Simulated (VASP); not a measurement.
# Ba3PbO (P4/mmm) in VASP: further runs

Runs on Ba3PbO. Level: r2SCAN. Tasks: single point.

Program: VASP 6.6.1. These are calculated values, not measurements. Logs are shortened: lines on timing, memory, paths and dates and some standing lists are left out, and cuts for length are marked.

## 1. The cell of the first run

It takes space group P4/mmm (No. 123, tetragonal). Conventional cell: a = 5.705 Å, b = 5.705 Å, c = 5.459 Å, α = 90.00°, β = 90.00°, γ = 90.00°. Ba (site symmetry mmm) has 2 O at 2.85 Å and 8 Ba at 3.95 to 4.03 Å and 4 Pb at 3.95 Å within 4.1 Å. Within 3.6 Å of Ba (site symmetry 4/mmm) lie 2 O at 2.73 Å. Within 5.2 Å of Pb (site symmetry 4/mmm) lie 12 Ba at 3.95 to 4.03 Å and 8 O at 4.87 Å. Within 3.6 Å of O (site symmetry 4/mmm) lie 6 Ba at 2.73 to 2.85 Å.

## 2. Single point, r2SCAN (strain +0.0450 x Voigt [1, 1, 0, 0, 0, 0])

Input file POSCAR:

```
Ba3PbO
1.0
    5.7046550000      0.0000000000      0.0000000000
    0.0000000000      5.7046550000      0.0000000000
    0.0000000000      0.0000000000      5.4590000000
Ba Pb O
3 1 1
Direct
    0.0000000000      0.5000000000      0.5000000000
    0.5000000000      0.0000000000      0.5000000000
    0.5000000000      0.5000000000      0.0000000000
    0.0000000000      0.0000000000      0.0000000000
    0.5000000000      0.5000000000      0.5000000000
```

Input file INCAR.step1:

```
SYSTEM = Ba3PbO
PREC = Accurate ; ENCUT = 520
ISMEAR = 0 ; SIGMA = 0.15
LREAL = .False. ; LASPH = .True.
NELM = 100 ; NBANDS = 33
GGA = PE ; ALGO = Normal
EDIFF = 1E-4 ; LWAVE = .True.
LCHARG = .False.
```

Input file INCAR.step2:

```
SYSTEM = Ba3PbO
PREC = Accurate ; ENCUT = 520
EDIFF = 1E-6 ; ISMEAR = 0
SIGMA = 0.15 ; LREAL = .False.
LASPH = .True. ; NELM = 100
ALGO = Normal ; ISIF = 2
LWAVE = .False. ; LCHARG = .False.
METAGGA = R2SCAN ; LMIXTAU = .True.
NBANDS = 33 ; ISTART = 1
```

Input file KPOINTS:

```
regular mesh
0
Gamma
  10 10 10
  0 0 0
```

Potentials or basis: VASP PAW PBE potentials, release 64 (Ba_sv, Pb_d, O).

Started as:

```bash
$ cat potpaw_PBE.64/Ba_sv/POTCAR potpaw_PBE.64/Pb_d/POTCAR potpaw_PBE.64/O/POTCAR > POTCAR
$ cp INCAR.step1 INCAR
$ mpirun -np 1 vasp_std > vasp.out
$ cp INCAR.step2 INCAR
$ mpirun -np 1 vasp_std > vasp.out
```

OUTCAR:

```text
SYSTEM = Ba3PbO
   PREC = Accurate
   ENCUT = 520
   EDIFF = 1E-6
   ISMEAR = 0
   LREAL = .False.
   LASPH = .True.
   NELM = 100
   ISIF = 2
   METAGGA = R2SCAN
   ISTART = 1

 ion  position               nearest neighbor table
   1  0.000  0.500  0.500-   5 2.85   5 2.85   3 3.95   3 3.95   4 3.95   4 3.95   4 3.95   3 3.95
                             4 3.95   3 3.95   2 4.03   2 4.03   2 4.03   2 4.03
   2  0.500  0.000  0.500-   5 2.85   5 2.85   3 3.95   3 3.95   4 3.95   3 3.95   4 3.95   3 3.95
                             4 3.95   4 3.95   1 4.03   1 4.03   1 4.03   1 4.03
   3  0.500  0.500  0.000-   5 2.73   5 2.73   1 3.95   1 3.95   2 3.95   2 3.95   2 3.95   2 3.95
                             1 3.95   1 3.95   4 4.03   4 4.03   4 4.03   4 4.03
   4  0.000  0.000  0.000-   1 3.95   2 3.95   1 3.95   2 3.95   1 3.95   1 3.95   2 3.95   2 3.95
                             3 4.03   3 4.03   3 4.03   3 4.03
   5  0.500  0.500  0.500-   3 2.73   3 2.73   1 2.85   2 2.85   2 2.85   1 2.85

  LATTYP: Found a simple tetragonal cell.
 ALAT       =     5.7046550000
 C/A-ratio  =     0.9569377990

  Lattice vectors:

 A1 = (   5.7046550000,   0.0000000000,   0.0000000000)
 A2 = (   0.0000000000,   5.7046550000,   0.0000000000)
 A3 = (   0.0000000000,   0.0000000000,   5.4590000000)

Analysis of symmetry for initial positions (statically):
=====================================================================
 Subroutine PRICEL returns:
 Original cell was already a primitive cell.

 Routine SETGRP: Setting up the symmetry group for a
 simple tetragonal supercell.

 Subroutine GETGRP returns: Found 16 space group operations
 (whereof 16 operations were pure point group operations)
 out of a pool of 16 trial point group operations.

The static configuration has the point symmetry D_4h.

Analysis of symmetry for dynamics (positions and initial velocities):
=====================================================================
 Subroutine PRICEL returns:
 Original cell was already a primitive cell.

 Routine SETGRP: Setting up the symmetry group for a
 simple tetragonal supercell.

 Subroutine GETGRP returns: Found 16 space group operations
 (whereof 16 operations were pure point group operations)
 out of a pool of 16 trial point group operations.

The dynamic configuration has the point symmetry D_4h.

 Subroutine INISYM returns: Found 16 space group operations
 (whereof 16 operations are pure point group operations),
 and found     1 'primitive' translations

----------------------------------------------------------------------------------------

                                     Primitive cell

  volume of cell :     177.6527

  direct lattice vectors                    reciprocal lattice vectors
     5.704655000  0.000000000  0.000000000     0.175295439  0.000000000  0.000000000
     0.000000000  5.704655000  0.000000000     0.000000000  0.175295439  0.000000000
     0.000000000  0.000000000  5.459000000     0.000000000  0.000000000  0.183183733

  length of vectors
     5.704655000  5.704655000  5.459000000     0.175295439  0.175295439  0.183183733

  position of ions in fractional coordinates (direct lattice)
     0.000000000  0.500000000  0.500000000
     0.500000000  0.000000000  0.500000000
     0.500000000  0.500000000  0.000000000
     0.000000000  0.000000000  0.000000000
     0.500000000  0.500000000  0.500000000

  ion indices of the primitive-cell ions
   primitive index   ion index
                 1           1
                 2           2
                 3           3
                 4           4
                 5           5

----------------------------------------------------------------------------------------

 KPOINTS: regular mesh

Automatic generation of k-mesh.
 Grid dimensions read from file:
 generate k-points for:   10   10   10

 Generating k-lattice:

  Cartesian coordinates                     Fractional coordinates (reciprocal lattice)
     0.017529544  0.000000000  0.000000000     0.100000000  0.000000000  0.000000000
     0.000000000  0.017529544  0.000000000     0.000000000  0.100000000  0.000000000
     0.000000000  0.000000000  0.018318373     0.000000000  0.000000000  0.100000000

  Length of vectors
     0.017529544  0.017529544  0.018318373

  Shift w.r.t. Gamma in fractional coordinates (k-lattice)
     0.000000000  0.000000000  0.000000000

 Subroutine IBZKPT returns following result:
 ===========================================

 Found    126 irreducible k-points:

 Following reciprocal coordinates:
            Coordinates               Weight
  0.000000  0.000000  0.000000      1.000000
  0.100000  0.000000  0.000000      4.000000
  0.200000  0.000000  0.000000      4.000000
  0.300000  0.000000  0.000000      4.000000
  0.400000  0.000000  0.000000      4.000000
  0.500000  0.000000  0.000000      2.000000
[... 16 lines left out ...]
  0.100000  0.000000  0.100000      8.000000
  0.200000  0.000000  0.100000      8.000000
 [... further k-points ...]
   k-points           NKPTS =    126   k-points in BZ     NKDIM =    126   number of bands    NBANDS=     33
   number of dos      NEDOS =    301   number of ions     NIONS =      5
   total plane-waves  NPLWV =  74088
   dimension x,y,z NGX =    42 NGY =   42 NGZ =   42
   dimension x,y,z NGXF=    84 NGYF=   84 NGZF=   84
   ions per type =               3   1   1
   NGX,Y,Z   is equivalent  to a cutoff of  12.24, 12.24, 12.79 a.u.
   NGXF,Y,Z  is equivalent  to a cutoff of  24.48, 24.48, 25.58 a.u.
 SYSTEM =  Ba3PbO
   PREC   = accura    normal or accurate (medium, high low for compatibility)
   ISTART =      1    job   : 0-new  1-cont  2-samecut
   ICHARG =      0    charge: 1-file 2-atom 10-const
   ISPIN  =      1    spin polarized calculation?
   LNONCOLLINEAR =      F non collinear calculations
   LSORBIT =      F    spin-orbit coupling
   LASPH  =      T    aspherical Exc in radial PAW
   ENCUT  =  520.0 eV  38.22 Ry    6.18 a.u.  10.61 10.61 10.15*2*pi/ulx,y,z
   NELM   =    100;   NELMIN=  2; NELMDL=  0     # of ELM steps
   EDIFF  = 0.1E-05   stopping-criterion for ELM
   LREAL  =      F    real-space projection
   EDIFFG = 0.1E-04   stopping-criterion for IOM
   NSW    =      0    number of steps for IOM
   IBRION =     -1    ionic relax: 0-MD 1-quasi-New 2-CG
   NFREE  =      0    steps in history (QN), initial steepest desc. (CG)
   ISIF   =      2    stress and relaxation
   ISYM   =      2    0-nonsym 1-usesym 2-fastsym
   POTIM  = 0.5000    time-step for ionic-motion
   TEBEG  =    0.0;   TEEND  =   0.0 temperature during run
   PSTRESS=    0.0 pullay stress
   NELECT =      50.0000    total number of electrons
   NUPDOWN=      -1.0000    fix difference up-down
   EMIN   =  10.00;   EMAX   =-10.00  energy-range for DOS
   EFERMI =   0.00;   METHOD = LEGACY
   ISMEAR =     0;   SIGMA  =   0.15  broadening in eV -4-tet -1-fermi 0-gaus
   EFERMI_NEDOS =   21; number of points for ismear=-14 and -15
   IALGO  =     38    algorithm
   IMIX   =      4    mixing-type and parameters
     AMIX     =   0.40;   BMIX     =  1.00
     AMIX_MAG =   1.60;   BMIX_MAG =  1.00
  volume/ion in A,a.u.               =      35.53       239.77
  Fermi-wavevector in a.u.,A,eV,Ry     =   1.072855  2.027401 15.660538  1.151017
  Thomas-Fermi vector in A             =   2.208637
   LORBIT       =      0    0 simple, 1 ext, 2 COOP (PROOUT), +10 PAW based schemes
   METAGGA = R2SCAN    functional components
   LHFCALC =     F    Hartree Fock is set to
   AEXX    =    0.0000 exact exchange contribution
   IVDW    =     0    specifies the selected vdW correction
   LEPSILON=     F    determine dielectric tensor
   LRPA    =     F    only Hartree local field effects (RPA)
 non-spin polarized calculation
 Gauss-broadening in eV      SIGMA  =   0.15
  energy-cutoff  :      520.00
  volume of cell :      177.65
 maximum number of plane-waves:      4818
   NGX = 21   NGY = 21   NGZ = 21

 number of electron      49.9999997 magnetization

 Free energy of the ion-electron system (eV)
  ---------------------------------------------------
  ext. energy  EPLUGINS =         0.00000000
  ---------------------------------------------------
  free energy    TOTEN  =      -149.29568675 eV

  energy without entropy =     -149.29316494  energy(sigma->0) =     -149.29442584

 E-fermi :   3.5700     XC(G=0):  -9.2445

 val. band max:        3.5669497595   @ k =   0.1000   0.0000   0.0000
 cond. band min:       3.6301277101   @ k =   0.1000   0.0000   0.0000
 fundamental gap:      0.0631779506
 Fermi energy:         3.5699829625

 k-point     1 :       0.0000    0.0000    0.0000
  band No.  band energies     occupation
      1     -26.2353      2.00000
      2     -26.0713      2.00000
      3     -26.0254      2.00000
      4     -15.2820      2.00000
      5     -12.8126      2.00000
      6     -12.8075      2.00000
[... 25 lines left out ...]
     32       6.6090      0.00000
     33       6.9558      0.00000

 k-point     2 :       0.1000    0.0000    0.0000
  band No.  band energies     occupation
      1     -26.2314      2.00000
      2     -26.0738      2.00000
      3     -26.0266      2.00000
      4     -15.2960      2.00000
      5     -12.8136      2.00000
      6     -12.8086      2.00000
[... 25 lines left out ...]
     32       6.6917      0.00000
     33       6.8526      0.00000

 k-point     3 :       0.2000    0.0000    0.0000
  band No.  band energies     occupation
      1     -26.2201      2.00000
      2     -26.0817      2.00000
      3     -26.0294      2.00000
      4     -15.3318      2.00000
      5     -12.8161      2.00000
      6     -12.8115      2.00000
[... 25 lines left out ...]
     32       6.5976      0.00000
     33       6.8729      0.00000

 k-point     4 :       0.3000    0.0000    0.0000
  band No.  band energies     occupation
      1     -26.2033      2.00000
      2     -26.0951      2.00000
      3     -26.0321      2.00000
      4     -15.3746      2.00000
      5     -12.8191      2.00000
      6     -12.8151      2.00000
[... 25 lines left out ...]
     32       6.2979      0.00000
     33       7.0094      0.00000

 k-point     5 :       0.4000    0.0000    0.0000
  band No.  band energies     occupation
      1     -26.1848      2.00000
      2     -26.1115      2.00000
      3     -26.0337      2.00000
      4     -15.4081      2.00000
      5     -12.8215      2.00000
      6     -12.8180      2.00000
[... 604 lines left out ...]
 k-point    22 :       0.0000    0.0000    0.1000
  band No.  band energies     occupation
      1     -26.2310      2.00000
      2     -26.0712      2.00000
      3     -26.0292      2.00000
      4     -15.3059      2.00000
      5     -12.8126      2.00000
      6     -12.8088      2.00000
[... 25 lines left out ...]
     32       6.6925      0.00000
     33       6.9589      0.00000

 k-point    23 :       0.1000    0.0000    0.1000
  band No.  band energies     occupation
      1     -26.2272      2.00000
      2     -26.0737      2.00000
      3     -26.0303      2.00000
      4     -15.3200      2.00000
      5     -12.8136      2.00000
      6     -12.8101      2.00000
[... 25 lines left out ...]
     32       6.7701      0.00000
     33       6.9557      0.00000

 k-point    24 :       0.2000    0.0000    0.1000
  band No.  band energies     occupation
      1     -26.2162      2.00000
      2     -26.0816      2.00000
      3     -26.0329      2.00000
      4     -15.3557      2.00000
      5     -12.8160      2.00000
      6     -12.8126      2.00000
[... 25 lines left out ...]
     32       6.7412      0.00000
     33       6.9522      0.00000

 [... further k-points ...]

------------------------ aborting loop because EDIFF is reached ----------------------------------------

  FORCE on cell =-STRESS in cart. coord.  units (eV):
  Direction    XX          YY          ZZ          XY          YZ          ZX
  --------------------------------------------------------------------------------------
  -------------------------------------------------------------------------------------
  Total       -2.6393879     -2.6393879     -0.4575962      0.0000000     -0.0000000      0.0000000
  in kB      -23.8035612    -23.8035612     -4.1268736      0.0000000     -0.0000000      0.0000000
  external PRESSURE =     -17.2446653 kB  Pullay stress =       0.0000000 kB

 VOLUME and BASIS-vectors are now :
 -----------------------------------------------------------------------------
  energy-cutoff  :      520.00
  volume of cell :      177.65
      direct lattice vectors                 reciprocal lattice vectors
     5.704655000  0.000000000  0.000000000     0.175295439  0.000000000  0.000000000
     0.000000000  5.704655000  0.000000000     0.000000000  0.175295439  0.000000000
     0.000000000  0.000000000  5.459000000     0.000000000  0.000000000  0.183183733

 POSITION                                       TOTAL-FORCE (eV/Angst)
 -----------------------------------------------------------------------------------
      0.00000      2.85233      2.72950         0.000000      0.000000      0.000000
      2.85233      0.00000      2.72950         0.000000      0.000000      0.000000
      2.85233      2.85233      0.00000         0.000000      0.000000      0.000000
      0.00000      0.00000      0.00000         0.000000      0.000000      0.000000
      2.85233      2.85233      2.72950         0.000000      0.000000      0.000000
 -----------------------------------------------------------------------------------
    total drift:                                0.000000     -0.000000      0.000000

  FREE ENERGIE OF THE ION-ELECTRON SYSTEM (eV)
  ---------------------------------------------------
  free  energy   TOTEN  =      -149.2956867491 eV

  energy  without entropy=     -149.2931649370  energy(sigma->0) =     -149.29442584
```

Wall time 68 min (1 thread of Oxide Virtual Turin-like, shared host); peak memory 0.75 GiB.

What came out:

```
Free energy            : -149.2957 eV
Pressure               : -1.7 GPa
Band gap on the k mesh : zero (bands 25 and 26 overlap by 0.26 eV)
```

Levels at points of the mesh, in eV from the Fermi level:
```tsv
k point	band 21	band 22	band 23	band 24	band 25	band 26	band 27	band 28	band 29	band 30
(0.00, 0.00, 0.00)	-3.09	-2.86	-0.16	-0.03	0.19	0.19	0.20	0.29	0.29	0.44
(0.50, 0.00, 0.00)	-3.18	-2.94	-2.27	-0.80	-0.59	0.64	1.18	1.96	2.11	2.39
(0.50, 0.50, 0.00)	-4.19	-3.03	-1.52	-1.52	-1.06	1.75	1.75	2.29	2.29	2.29
(0.00, 0.00, 0.50)	-3.22	-3.22	-2.21	-0.84	-0.84	0.69	1.25	1.89	2.23	2.44
(0.50, 0.00, 0.50)	-4.25	-3.33	-1.42	-1.42	-1.28	1.59	1.98	2.15	2.16	2.40
(0.50, 0.50, 0.50)	-4.39	-4.39	-0.47	-0.46	-0.46	0.74	1.07	1.07	1.93	2.04
```

Caveat: the cell differs from its parent crystal (strain +0.0450 x Voigt [1, 1, 0, 0, 0, 0]); the PAW data sets were made with another functional, which shifts forces and pressure a little; spin-orbit coupling is left out, which moves the levels of the heavy elements.

## 3. Single point, r2SCAN (strain -0.0450 x Voigt [1, 1, 0, 0, 0, 0])

POSCAR, as its differences from that of step 2:

```diff
@@ -2,4 +2,4 @@
 1.0
-    5.7046550000      0.0000000000      0.0000000000
-    0.0000000000      5.7046550000      0.0000000000
+    5.2133450000      0.0000000000      0.0000000000
+    0.0000000000      5.2133450000      0.0000000000
     0.0000000000      0.0000000000      5.4590000000
```

Input file INCAR.step1:

```
SYSTEM = Ba3PbO
PREC     = Accurate       ! precision mode
ENCUT    = 520            ! plane-wave cutoff, eV
ISMEAR   = 0              ! smearing method
SIGMA    = 0.15           ! smearing width, eV
LREAL    = .False.        ! projectors in reciprocal space
LASPH    = .True.         ! aspherical terms in the spheres
NELM     = 80             ! most SCF steps
NBANDS   = 33             ! bands
GGA      = PE             ! functional
ALGO     = Normal         ! electronic algorithm
EDIFF    = 1E-4           ! SCF threshold, eV
LWAVE    = .True.         ! write WAVECAR
LCHARG   = .False.        ! write CHGCAR
```

Input file INCAR.step2:

```
SYSTEM = Ba3PbO
PREC     = Accurate       ! precision mode
ENCUT    = 520            ! plane-wave cutoff, eV
EDIFF    = 1E-7           ! SCF threshold, eV
ISMEAR   = 0              ! smearing method
SIGMA    = 0.15           ! smearing width, eV
LREAL    = .False.        ! projectors in reciprocal space
LASPH    = .True.         ! aspherical terms in the spheres
NELM     = 80             ! most SCF steps
ALGO     = Normal         ! electronic algorithm
ISIF     = 2              ! what is computed and relaxed
LWAVE    = .False.        ! write WAVECAR
LCHARG   = .False.        ! write CHGCAR
METAGGA  = R2SCAN         ! meta-GGA
LMIXTAU  = .True.       
NBANDS   = 33             ! bands
ISTART   = 1
```

Input file KPOINTS:

```
Automatic mesh
0
Gamma
  10 10 10
  0 0 0
```

Potentials or basis: VASP PAW PBE potentials, release 64 (Ba_sv, Pb_d, O).

Started as:

```bash
$ cat potpaw_PBE.64/Ba_sv/POTCAR potpaw_PBE.64/Pb_d/POTCAR potpaw_PBE.64/O/POTCAR > POTCAR
$ cp INCAR.step1 INCAR
$ mpirun -np 1 vasp_std > vasp.out
$ cp INCAR.step2 INCAR
$ mpirun -np 1 vasp_std > vasp.out
```

It took 61 min on 1 thread of Oxide Virtual Turin-like, shared host; peak memory 0.65 GiB.

The run converged. Its results:

| Quantity | Value |
| --- | --- |
| Free energy | -148.9554 eV |
| Pressure | 6.7 GPa |
| Band gap on the k mesh | zero (bands 25 and 26 overlap by 0.10 eV) |

Stress tensor (GPa, compression positive):
```
7.94 0.00 0.00
0.00 7.94 0.00
0.00 0.00 4.14
```

Levels at points of the mesh, in eV from the Fermi level:
```
           k point  band 23  band 24  band 25  band 26  band 27  band 28
(0.00, 0.00, 0.00)    -0.23    -0.03     0.11     0.11     0.18     0.39
(0.50, 0.00, 0.00)    -2.40    -0.95    -0.74     0.61     1.51     2.54
(0.50, 0.50, 0.00)    -1.64    -1.29    -1.29     2.01     2.01     2.58
(0.00, 0.00, 0.50)    -2.44    -0.66    -0.66     0.52     1.44     2.06
(0.50, 0.00, 0.50)    -1.44    -1.42    -1.38     1.76     2.21     2.67
(0.50, 0.50, 0.50)    -0.13    -0.12    -0.12     1.13     1.13     1.57
```

Caveat: the cell differs from its parent crystal (strain -0.0450 x Voigt [1, 1, 0, 0, 0, 0]); the cell stands under pressure; the PAW data sets were made with another functional, which shifts forces and pressure a little; spin-orbit coupling is left out, which moves the levels of the heavy elements.

The gap in the log of VASP goes by the Fermi energy; the results here count the filled bands.